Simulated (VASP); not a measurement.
Cs2AgSbCl6:

```
Cs Sb Ag Cl
1.0
     0.00000    5.33200    5.33200
     5.33200    0.00000    5.33200
     5.33200    5.33200    0.00000
Cs Sb Ag Cl
2 1 1 6
Direct
  0.75000 0.75000 0.75000
  0.25000 0.25000 0.25000
  0.00000 0.00000 0.00000
  0.50000 0.50000 0.50000
  0.75373 0.75373 0.24627
  0.24627 0.24627 0.75373
  0.75373 0.24627 0.75373
  0.24627 0.75373 0.75373
  0.24627 0.75373 0.24627
  0.75373 0.24627 0.24627
```

| Property | Result |
| --- | --- |
| Program | VASP 6.6.1 |
| Task | relaxation of cell and atoms |
| Functional | PBEsol |
| Potentials or basis | VASP PAW PBE potentials, release 64 (Cs_sv, Sb, Ag, Cl) |
| Cutoff | 600 eV |
| k mesh | 5 × 5 × 5 |
| Occupations | fermi-dirac, width 0.05 eV |
| Spin | no spin polarisation |
| Hubbard terms | Ag d U = 3 eV |

At the start: pressure -0.4 GPa; volume 30.32 Å³/atom.

Q: Where does the relaxation end?

A: Over 5 steps the energy falls by 3.3 meV/atom and the volume is 29.51 Å³/atom (-2.7 %); space group Fm-3m (No. 225, to 0.05 Å).

The path:
| step | energy change (eV) | largest force (eV/Å) | pressure (GPa) | volume (Å³) |
| --- | --- | --- | --- | --- |
| 1 | 0.0000 | 0.2107 | -0.44 | 303.18 |
| 2 | -0.0188 | 0.1658 | -0.19 | 299.53 |
| 3 | -0.0299 | 0.0848 | 0.26 | 293.81 |
| 4 | -0.0327 | 0.0191 | -0.01 | 295.27 |
| 5 | -0.0328 | 0.0048 | 0.03 | 295.05 |

Final structure:
```cif
data_structure
_symmetry_space_group_name_H-M 'P 1'
_symmetry_Int_Tables_number 1
_cell_length_a 7.4726
_cell_length_b 7.4726
_cell_length_c 7.4726
_cell_angle_alpha 60.000
_cell_angle_beta 60.000
_cell_angle_gamma 60.000
_cell_volume 295.05
loop_
_atom_site_label
_atom_site_type_symbol
_atom_site_fract_x
_atom_site_fract_y
_atom_site_fract_z
_atom_site_occupancy
Cs1 Cs 0.75000 0.75000 0.75000 1
Cs2 Cs 0.25000 0.25000 0.25000 1
Sb1 Sb 0.00000 0.00000 0.00000 1
Ag1 Ag 0.50000 0.50000 0.50000 1
Cl1 Cl 0.75055 0.75055 0.24945 1
Cl2 Cl 0.24945 0.24945 0.75055 1
Cl3 Cl 0.75055 0.24945 0.75055 1
Cl4 Cl 0.24945 0.75055 0.75055 1
Cl5 Cl 0.24945 0.75055 0.24945 1
Cl6 Cl 0.75055 0.24945 0.24945 1
```

Caveat: the PAW data sets were made with another functional, which shifts forces and pressure a little.

Cost: the PBEsol+U cell relaxation behind this (10 atoms in its input) took 21 min of wall time on one MPI rank of AMD EPYC 7R43 (Zen 3). Command: `mpirun -np 1 vasp_std > vasp.out`. The host was shared with other jobs, which can slow a run.
